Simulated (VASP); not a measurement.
Runs of VASP 6.6.1 on Li3ClO. All rows change the cell; the cell of one of them follows. The structure is tetragonal, space group P4/mmm (No. 123). Conventional cell: a = 4.026 Å, b = 4.026 Å, c = 3.967 Å, α = 90.00°, β = 90.00°, γ = 90.00°. Li (site symmetry mmm) has 2 O at 2.01 Å as nearest neighbours. Around Li (site symmetry 4/mmm) lie 2 O at 1.98 Å. Around Cl (site symmetry 4/mmm) lie 12 Li at 2.83 to 2.85 Å. O (site symmetry 4/mmm) has 6 Li at 1.98 to 2.01 Å as nearest neighbours. The cell comes from a database or a generator and needn't be the stable form of this composition.

```tsv
cell	gap on the mesh (eV)
strain +0.030 along x and y, +0.015 along z, atoms carried along	4.31
strain -0.030 along x and y, +0.015 along z, atoms carried along	4.66
strain -0.030 along x and y, -0.030 along z, atoms carried along	(a)
strain -0.015 along x and y, -0.015 along z, atoms carried along	4.88
```

Alike in all rows: task single point; level PBE; potentials or basis VASP PAW PBE potentials, release 64 (Li_sv, Cl, O); no spin polarisation; k mesh 6 × 6 × 6; cutoff (eV) 520; smearing gaussian 0.05 eV.

Question: Estimate the missing entries.

Answer: (a) 4.92.

A k mesh can miss the band edges.

Timing: 4 timed runs behind this (PBE single point; inputs of 5 atoms) needed 7.8 to 31 s of wall time each, on one MPI rank of Intel Xeon 6975P-C (Granite Rapids). Launch command: `mpirun -np 1 vasp_std > vasp.out`. The hosts were shared with other jobs.
